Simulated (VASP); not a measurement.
# LaBiS2O (P4/nmm) in VASP: relaxation of cell and atoms with r2SCAN

Aim: the relaxation of cell and atoms of LaBiS2O with r2SCAN.

All numbers are computed with VASP 6.6.1; they aren't measurements. Logs are shortened: lines on timing, memory, paths and dates and some standing lists are left out, and cuts for length are marked.

## (1) The cell of the first run

Symmetry: P4/nmm, No. 129, tetragonal system. Conventional cell: a = 4.003 Å, b = 4.003 Å, c = 13.928 Å, α = 90.00°, β = 90.00°, γ = 90.00°. Within 3.1 Å of La (site symmetry 4mm) lie 4 O at 2.36 Å. Bi (site symmetry 4mm) has 6 S at 2.50 to 3.29 Å within 3.3 Å. S (site symmetry 4mm) has 5 Bi at 2.85 to 3.29 Å within 3.8 Å. Within 3.3 Å of S (site symmetry 4mm) lie 1 Bi at 2.50 Å and 4 La at 3.16 Å. O (site symmetry -4m2) has 4 La at 2.36 Å and 4 O at 2.83 Å within 3.1 Å.

## (2) Relaxation of cell and atoms, r2SCAN

Contents of POSCAR:

```
LaBiS2O
1.0
    4.0027244979      0.0000000000      0.0000000000
    0.0000000000      4.0027244979      0.0000000000
    0.0000000000      0.0000000000     13.9275101782
La Bi S O
2 2 4 2
Direct
    0.5000000000      0.0000000000      0.5894091200
    0.0000000000      0.5000000000      0.4105908800
    0.0000000000      0.5000000000      0.8699987411
    0.5000000000      0.0000000000      0.1300012589
    0.5000000000      0.0000000000      0.8940058575
    0.0000000000      0.5000000000      0.1059941425
    0.0000000000      0.5000000000      0.6904784165
    0.5000000000      0.0000000000      0.3095215835
    0.0000000000      0.0000000000      0.5000000000
    0.5000000000      0.5000000000      0.5000000000
```

Contents of INCAR.step1:

```
ALGO     = Normal         # electronic algorithm
EDIFF    = 1E-4           # SCF threshold, eV
ENCUT    = 600            # plane-wave cutoff, eV
GGA      = PE             # functional
ISMEAR   = 0              # smearing method
KPAR     = 4            
LASPH    = True           # aspherical terms in the spheres
LCHARG   = False          # write CHGCAR
LREAL    = False          # projectors in reciprocal space
LWAVE    = True           # write WAVECAR
NELM     = 100            # most SCF steps
PREC     = Accurate       # precision mode
SIGMA    = 0.01           # smearing width, eV
```

Contents of INCAR.step2:

```
ALGO     = Normal         # electronic algorithm
EDIFF    = 1E-7           # SCF threshold, eV
EDIFFG   = -0.001         # ionic threshold
ENCUT    = 600            # plane-wave cutoff, eV
IBRION   = 2              # ionic algorithm
ISIF     = 3              # what is computed and relaxed
ISMEAR   = 0              # smearing method
ISTART   = 1            
KPAR     = 4            
LASPH    = True           # aspherical terms in the spheres
LCHARG   = False          # write CHGCAR
LMIXTAU  = True         
LREAL    = False          # projectors in reciprocal space
LWAVE    = False          # write WAVECAR
METAGGA  = R2SCAN         # meta-GGA
NELM     = 100            # most SCF steps
NSW      = 80             # ionic steps
PREC     = Accurate       # precision mode
SIGMA    = 0.01           # smearing width, eV
```

Contents of KPOINTS:

```
k-points
0
Gamma
  6 6 2
```

Potentials or basis: VASP PAW PBE potentials, release 64 (La, Bi_d, S, O).

Run with:

```sh
$ cat potpaw_PBE.64/La/POTCAR potpaw_PBE.64/Bi_d/POTCAR potpaw_PBE.64/S/POTCAR potpaw_PBE.64/O/POTCAR > POTCAR
$ cp INCAR.step1 INCAR
$ mpirun -np 4 vasp_std > vasp.out
$ cp INCAR.step2 INCAR
$ mpirun -np 4 vasp_std > vasp.out
```

OUTCAR:

```text
EDIFF = 1E-7
   EDIFFG = -0.001
   ENCUT = 600
   IBRION = 2
   ISIF = 3
   ISMEAR = 0
   ISTART = 1
   LASPH = True
   LREAL = False
   METAGGA = R2SCAN
   NELM = 100
   NSW = 80
   PREC = Accurate

 ion  position               nearest neighbor table
   1  0.500  0.000  0.589-   9 2.36  10 2.36  10 2.36   9 2.36   7 3.16   7 3.16   7 3.16   7 3.16

   2  0.000  0.500  0.411-   9 2.36  10 2.36   9 2.36  10 2.36   8 3.16   8 3.16   8 3.16   8 3.16

   3  0.000  0.500  0.870-   7 2.50   5 2.85   5 2.85   5 2.85   5 2.85   6 3.29
   4  0.500  0.000  0.130-   8 2.50   6 2.85   6 2.85   6 2.85   6 2.85   5 3.29
   5  0.500  0.000  0.894-   3 2.85   3 2.85   3 2.85   3 2.85   4 3.29
   6  0.000  0.500  0.106-   4 2.85   4 2.85   4 2.85   4 2.85   3 3.29
   7  0.000  0.500  0.690-   3 2.50   1 3.16   1 3.16   1 3.16   1 3.16
   8  0.500  0.000  0.310-   4 2.50   2 3.16   2 3.16   2 3.16   2 3.16
   9  0.000  0.000  0.500-   1 2.36   2 2.36   2 2.36   1 2.36
  10  0.500  0.500  0.500-   1 2.36   2 2.36   1 2.36   2 2.36

  LATTYP: Found a simple tetragonal cell.
 ALAT       =     4.0027244979
 C/A-ratio  =     3.4795075668

  Lattice vectors:

 A1 = (   4.0027244979,   0.0000000000,   0.0000000000)
 A2 = (   0.0000000000,   4.0027244979,   0.0000000000)
 A3 = (   0.0000000000,   0.0000000000,  13.9275101782)

Analysis of symmetry for initial positions (statically):
=====================================================================
 Subroutine PRICEL returns:
 Original cell was already a primitive cell.

 Routine SETGRP: Setting up the symmetry group for a
 simple tetragonal supercell.

 Subroutine GETGRP returns: Found 16 space group operations
 (whereof  8 operations were pure point group operations)
 out of a pool of 16 trial point group operations.

The static configuration has the point symmetry D_2d.
 The point group associated with its full space group is D_4h.

Analysis of symmetry for dynamics (positions and initial velocities):
=====================================================================
 Subroutine PRICEL returns:
 Original cell was already a primitive cell.

 Routine SETGRP: Setting up the symmetry group for a
 simple tetragonal supercell.

 Subroutine GETGRP returns: Found 16 space group operations
 (whereof  8 operations were pure point group operations)
 out of a pool of 16 trial point group operations.

The dynamic configuration has the point symmetry D_2d.
 The point group associated with its full space group is D_4h.

 Subroutine INISYM returns: Found 16 space group operations
 (whereof  8 operations are pure point group operations),
 and found     1 'primitive' translations

----------------------------------------------------------------------------------------

                                     Primitive cell

  volume of cell :     223.1438

  direct lattice vectors                    reciprocal lattice vectors
     4.002724498  0.000000000  0.000000000     0.249829835  0.000000000  0.000000000
     0.000000000  4.002724498  0.000000000     0.000000000  0.249829835  0.000000000
     0.000000000  0.000000000 13.927510178     0.000000000  0.000000000  0.071800342

  length of vectors
     4.002724498  4.002724498 13.927510178     0.249829835  0.249829835  0.071800342

  position of ions in fractional coordinates (direct lattice)
     0.500000000  0.000000000  0.589409120
     0.000000000  0.500000000  0.410590880
     0.000000000  0.500000000  0.869998741
     0.500000000  0.000000000  0.130001259
     0.500000000  0.000000000  0.894005857
     0.000000000  0.500000000  0.105994143
     0.000000000  0.500000000  0.690478416
     0.500000000  0.000000000  0.309521584
     0.000000000  0.000000000  0.500000000
     0.500000000  0.500000000  0.500000000

  ion indices of the primitive-cell ions
   primitive index   ion index
                 1           1
                 2           2
                 3           3
                 4           4
                 5           5
                 6           6
                 7           7
                 8           8
                 9           9
                10          10

----------------------------------------------------------------------------------------

 KPOINTS: k-points

Automatic generation of k-mesh.
 Grid dimensions read from file:
 generate k-points for:    6    6    2

 Generating k-lattice:

  Cartesian coordinates                     Fractional coordinates (reciprocal lattice)
     0.041638306  0.000000000  0.000000000     0.166666667  0.000000000  0.000000000
     0.000000000  0.041638306  0.000000000     0.000000000  0.166666667  0.000000000
     0.000000000  0.000000000  0.035900171     0.000000000  0.000000000  0.500000000

  Length of vectors
     0.041638306  0.041638306  0.035900171

  Shift w.r.t. Gamma in fractional coordinates (k-lattice)
     0.000000000  0.000000000  0.000000000

 Subroutine IBZKPT returns following result:
 ===========================================

 Found     20 irreducible k-points:

 Following reciprocal coordinates:
            Coordinates               Weight
  0.000000  0.000000  0.000000      1.000000
  0.166667  0.000000  0.000000      4.000000
  0.333333  0.000000  0.000000      4.000000
  0.500000  0.000000  0.000000      2.000000
  0.166667  0.166667  0.000000      4.000000
  0.333333  0.166667  0.000000      8.000000
[... 12 lines left out ...]
  0.500000  0.333333  0.500000      4.000000
  0.500000  0.500000  0.500000      1.000000
   k-points           NKPTS =     20   k-points in BZ     NKDIM =     20   number of bands    NBANDS=     52
   number of dos      NEDOS =    301   number of ions     NIONS =     10
   total plane-waves  NPLWV = 114688
   dimension x,y,z NGX =    32 NGY =   32 NGZ =  112
   dimension x,y,z NGXF=    64 NGYF=   64 NGZF=  224
   ions per type =               2   2   4   2
   NGX,Y,Z   is equivalent  to a cutoff of  13.29, 13.29, 13.37 a.u.
   NGXF,Y,Z  is equivalent  to a cutoff of  26.58, 26.58, 26.74 a.u.
 SYSTEM =  unknown system
   PREC   = accura    normal or accurate (medium, high low for compatibility)
   ISTART =      1    job   : 0-new  1-cont  2-samecut
   ICHARG =      0    charge: 1-file 2-atom 10-const
   ISPIN  =      1    spin polarized calculation?
   LNONCOLLINEAR =      F non collinear calculations
   LSORBIT =      F    spin-orbit coupling
   LASPH  =      T    aspherical Exc in radial PAW
   ENCUT  =  600.0 eV  44.10 Ry    6.64 a.u.   7.99  7.99 27.82*2*pi/ulx,y,z
   NELM   =    100;   NELMIN=  2; NELMDL=  0     # of ELM steps
   EDIFF  = 0.1E-06   stopping-criterion for ELM
   LREAL  =      F    real-space projection
   EDIFFG = -.1E-02   stopping-criterion for IOM
   NSW    =     80    number of steps for IOM
   IBRION =      2    ionic relax: 0-MD 1-quasi-New 2-CG
   NFREE  =      1    steps in history (QN), initial steepest desc. (CG)
   ISIF   =      3    stress and relaxation
   ISYM   =      2    0-nonsym 1-usesym 2-fastsym
   POTIM  = 0.5000    time-step for ionic-motion
   TEBEG  =    0.0;   TEEND  =   0.0 temperature during run
   PSTRESS=    0.0 pullay stress
   NELECT =      88.0000    total number of electrons
   NUPDOWN=      -1.0000    fix difference up-down
   EMIN   =  10.00;   EMAX   =-10.00  energy-range for DOS
   EFERMI =   0.00;   METHOD = LEGACY
   ISMEAR =     0;   SIGMA  =   0.01  broadening in eV -4-tet -1-fermi 0-gaus
   EFERMI_NEDOS =   21; number of points for ismear=-14 and -15
   IALGO  =     38    algorithm
   IMIX   =      4    mixing-type and parameters
     AMIX     =   0.40;   BMIX     =  1.00
     AMIX_MAG =   1.60;   BMIX_MAG =  1.00
  volume/ion in A,a.u.               =      22.31       150.58
  Fermi-wavevector in a.u.,A,eV,Ry     =   1.200533  2.268678 19.609797  1.441279
  Thomas-Fermi vector in A             =   2.336366
   LORBIT       =      0    0 simple, 1 ext, 2 COOP (PROOUT), +10 PAW based schemes
   METAGGA = R2SCAN    functional components
   LHFCALC =     F    Hartree Fock is set to
   AEXX    =    0.0000 exact exchange contribution
   IVDW    =     0    specifies the selected vdW correction
   LEPSILON=     F    determine dielectric tensor
   LRPA    =     F    only Hartree local field effects (RPA)
 conjugate gradient relaxation of ions
 non-spin polarized calculation
 Gauss-broadening in eV      SIGMA  =   0.01
  energy-cutoff  :      600.00
  volume of cell :      223.14
 maximum number of plane-waves:      7520
 NGX is ok and might be reduce to    32
   NGX = 15   NGY = 15   NGZ = 55

--------------------------------------- Ionic step        1  -------------------------------------------

 number of electron      88.0000004 magnetization

 Free energy of the ion-electron system (eV)
  ---------------------------------------------------
  ext. energy  EPLUGINS =         0.00000000
  ---------------------------------------------------
  free energy    TOTEN  =      -240.04547730 eV

  energy without entropy =     -240.04547730  energy(sigma->0) =     -240.04547730

------------------------ aborting loop because EDIFF is reached ----------------------------------------

  FORCE on cell =-STRESS in cart. coord.  units (eV):
  Direction    XX          YY          ZZ          XY          YZ          ZX
  --------------------------------------------------------------------------------------
  -------------------------------------------------------------------------------------
  Total        3.6930661      3.6930661      2.6201000      0.0000000     -0.0000000      0.0000000
  in kB       26.5162915     26.5162915     18.8123727      0.0000000     -0.0000000      0.0000000
  external PRESSURE =      23.9483186 kB  Pullay stress =       0.0000000 kB
[... 113 lines left out ...]
  FREE ENERGIE OF THE ION-ELECTRON SYSTEM (eV)
  ---------------------------------------------------
  free  energy   TOTEN  =      -240.0918644774 eV

  energy  without entropy=     -240.0918644774  energy(sigma->0) =     -240.09186448

[... ionic steps 4 to 33 ...]

--------------------------------------- Ionic step       34  -------------------------------------------

 number of electron      88.0000010 magnetization

------------------------ aborting loop because EDIFF is reached ----------------------------------------

  FORCE on cell =-STRESS in cart. coord.  units (eV):
  Direction    XX          YY          ZZ          XY          YZ          ZX
  --------------------------------------------------------------------------------------
  -------------------------------------------------------------------------------------
  Total        0.0084447      0.0084447     -0.0014924      0.0000000      0.0000000      0.0000000
  in kB        0.0587119      0.0587119     -0.0103762      0.0000000      0.0000000      0.0000000
  external PRESSURE =       0.0356825 kB  Pullay stress =       0.0000000 kB
[... 73 lines left out ...]
  energy  without entropy=     -240.1049497147  energy(sigma->0) =     -240.10494971

--------------------------------------- Ionic step       36  -------------------------------------------

 number of electron      88.0000010 magnetization

 Free energy of the ion-electron system (eV)
  ---------------------------------------------------
  ext. energy  EPLUGINS =         0.00000000
  ---------------------------------------------------
  free energy    TOTEN  =      -240.10495030 eV

  energy without entropy =     -240.10495030  energy(sigma->0) =     -240.10495030

 E-fermi :   5.1198     XC(G=0): -10.2668

 val. band max:        5.0719225058   @ k =   0.5000   0.0000   0.0000
 cond. band min:       6.1959386121   @ k =   0.5000   0.0000   0.0000
 fundamental gap:      1.1240161063
 Fermi energy:         5.1197944869

 k-point     1 :       0.0000    0.0000    0.0000
  band No.  band energies     occupation
      1     -26.3913      2.00000
      2     -26.1728      2.00000
      3     -18.4320      2.00000
      4     -18.4312      2.00000
      5     -18.3973      2.00000
      6     -18.3966      2.00000
[... 1126 lines left out ...]
  FREE ENERGIE OF THE ION-ELECTRON SYSTEM (eV)
  ---------------------------------------------------
  free  energy   TOTEN  =      -240.1049503019 eV

  energy  without entropy=     -240.1049503019  energy(sigma->0) =     -240.10495030

 reached required accuracy - stopping structural energy minimisation
```

Wall time 64 min (4 MPI ranks of Intel Xeon 6975P-C (Granite Rapids), shared host); peak memory 0.67 GiB.

What came out:

| Item | Value |
| --- | --- |
| Free energy | -240.1050 eV |
| Relaxed volume | 23.05 Å³/atom |
| Relaxed cell | a = 4.041 Å, b = 4.041 Å, c = 14.114 Å, α = 90.00°, β = 90.00°, γ = 90.00° |
| Space group after relaxing (to 0.05 Å) | P4/nmm (No. 129) |
| Energy gained by relaxing | 5.9 meV/atom |
| Ionic steps | 36 |
| Pressure after relaxing | 0.0 GPa |
| Band gap on the k mesh | 1.12 eV, direct |

Step by step:
```csv
step,energy change (eV),largest force (eV/Å),pressure (GPa),volume (Å³)
1,0.0000,0.2300,2.39,223.14
2,-0.0146,0.5677,-1.91,234.09
3,-0.0464,0.2538,-0.05,229.03
4,-0.0533,0.0939,0.06,229.60
5,-0.0533,0.0944,0.07,229.67
6,-0.0567,0.0608,0.00,230.24
7,-0.0570,0.0692,-0.04,230.50
8,-0.0579,0.0398,-0.01,230.46
9,-0.0581,0.0366,0.00,230.44
10,-0.0581,0.0428,0.03,230.39
11,-0.0582,0.0340,0.02,230.41
12,-0.0584,0.0295,-0.03,230.50
13,-0.0588,0.0534,-0.16,230.74
14,-0.0588,0.0499,-0.14,230.72
15,-0.0591,0.0412,-0.11,230.64
16,-0.0593,0.0232,-0.05,230.49
17,-0.0594,0.0122,0.09,230.18
18,-0.0594,0.0045,0.02,230.32
19,-0.0594,0.0028,0.02,230.31
20,-0.0595,0.0029,0.02,230.33
21,-0.0595,0.0043,0.00,230.39
22,-0.0595,0.0037,0.00,230.40
23,-0.0595,0.0026,0.00,230.42
24,-0.0595,0.0032,0.00,230.47
25,-0.0595,0.0019,0.00,230.45
26,-0.0595,0.0025,0.00,230.46
27,-0.0595,0.0029,0.00,230.47
28,-0.0595,0.0036,-0.01,230.48
29,-0.0595,0.0018,0.00,230.47
30,-0.0595,0.0013,0.00,230.45
31,-0.0595,0.0012,0.00,230.45
32,-0.0595,0.0018,0.00,230.44
33,-0.0595,0.0016,0.01,230.44
34,-0.0595,0.0027,0.00,230.45
35,-0.0595,0.0026,0.00,230.45
36,-0.0595,0.0010,0.00,230.45
```

Final structure:
```yaml
crystal:
  lattice:
    - [4.04077, 0.00000, 0.00000]
    - [0.00000, 4.04077, 0.00000]
    - [0.00000, 0.00000, 14.11424]
  atoms:
    - { symbol: La, position: [0.50000, 0.00000, 0.58851] }
    - { symbol: La, position: [0.00000, 0.50000, 0.41149] }
    - { symbol: Bi, position: [0.00000, 0.50000, 0.86822] }
    - { symbol: Bi, position: [0.50000, 0.00000, 0.13178] }
    - { symbol: S, position: [0.50000, 0.00000, 0.89044] }
    - { symbol: S, position: [0.00000, 0.50000, 0.10956] }
    - { symbol: S, position: [0.00000, 0.50000, 0.69157] }
    - { symbol: S, position: [0.50000, 0.00000, 0.30843] }
    - { symbol: O, position: [0.00000, 0.00000, 0.50000] }
    - { symbol: O, position: [0.50000, 0.50000, 0.50000] }
```

Levels at points of the mesh, in eV from the valence-band top:
| k point | band 41 | band 42 | band 43 | band 44 | band 45 | band 46 | band 47 | band 48 |
| --- | --- | --- | --- | --- | --- | --- | --- | --- |
| (0.00, 0.00, 0.00) | -0.58 | -0.58 | -0.19 | -0.19 | 3.86 | 4.08 | 4.12 | 4.41 |
| (0.50, 0.00, 0.00) | -0.84 | -0.84 | 0.00 | 0.00 | 1.12 | 1.12 | 1.64 | 1.64 |
| (0.50, 0.50, 0.00) | -1.23 | -1.23 | -0.96 | -0.96 | 4.13 | 4.13 | 4.77 | 4.77 |
| (0.00, 0.00, 0.50) | -0.56 | -0.49 | -0.20 | -0.20 | 3.88 | 3.97 | 3.97 | 4.37 |
| (0.50, 0.00, 0.50) | -0.85 | -0.85 | -0.01 | -0.01 | 1.13 | 1.13 | 1.65 | 1.65 |
| (0.50, 0.50, 0.50) | -1.23 | -1.23 | -1.06 | -1.06 | 4.08 | 4.08 | 4.84 | 4.84 |

Caveat: the PAW data sets were made with another functional, which shifts forces and pressure a little; spin-orbit coupling is left out, which moves the levels of the heavy elements. A k mesh can miss the band edges.
